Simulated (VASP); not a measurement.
# PbS: relaxation of the cell

PbS, Fm-3m (no. 225), 2 atoms in the cell. PBEsol; PAW potentials Pb_d, S (PBE set).

## Input

INCAR.step1:
```
PREC = Accurate
ENCUT = 470
EDIFF = 1E-8
ISMEAR = 0
SIGMA = 0.02
LREAL = F
LASPH = T
ALGO = Normal
NELM = 120
LWAVE = F
LCHARG = F
GGA = PS
IBRION = 2
ISIF = 3
NSW = 60
EDIFFG = -0.005
KPAR = 2
```

INCAR.step2, as INCAR.step1 but for:
```
- IBRION = 2
- EDIFFG = -0.005
+ IBRION = 1
+ EDIFFG = -0.001
```

KPOINTS:
```
k-points
0
Gamma
  9 9 9
```

POSCAR.step1:
```
PbS
1.0
    0.0000000000      2.9657500000      2.9657500000
    2.9657500000      0.0000000000      2.9657500000
    2.9657500000      2.9657500000      0.0000000000
Pb S
1 1
Direct
    0.0000000000      0.0000000000      0.0000000000
    0.5000000000      0.5000000000      0.5000000000
```

Commands (each step's output is kept before the next begins):
```
cat potpaw_PBE.64/Pb_d/POTCAR potpaw_PBE.64/S/POTCAR > POTCAR
cp INCAR.step1 INCAR
cp POSCAR.step1 POSCAR
mpirun -np 2 vasp_std > vasp.out
cp CONTCAR POSCAR
cp INCAR.step2 INCAR
mpirun -np 2 vasp_std > vasp.out
```

## Result

- Volume (A^3): 51.372
- Pressure left (GPa): 0.00
- Ionic steps: 4
- SCF steps in all: 46

Ionic steps:

| Step | Energy (eV) | Volume (A^3/atom) | Pressure (GPa) | SCF steps |
|---|---|---|---|---|
| 1 | -9.45564 | 26.0858 | -0.89 | 14 |
| 2 | -9.45759 | 25.5417 | 0.34 | 9 |
| 3 | -9.45789 | 25.6858 | 0.00 | 9 |
| 4 | -9.45759 | 25.6858 | 0.00 | 14 |

The volume after each pass is 25.6858, 25.6858 A^3/atom.

VASP 6.6.1 took 47 s on 2 cores (Intel Xeon Platinum 8259CL @ 2.50GHz (Skylake/Cascade Lake)), a shared host.
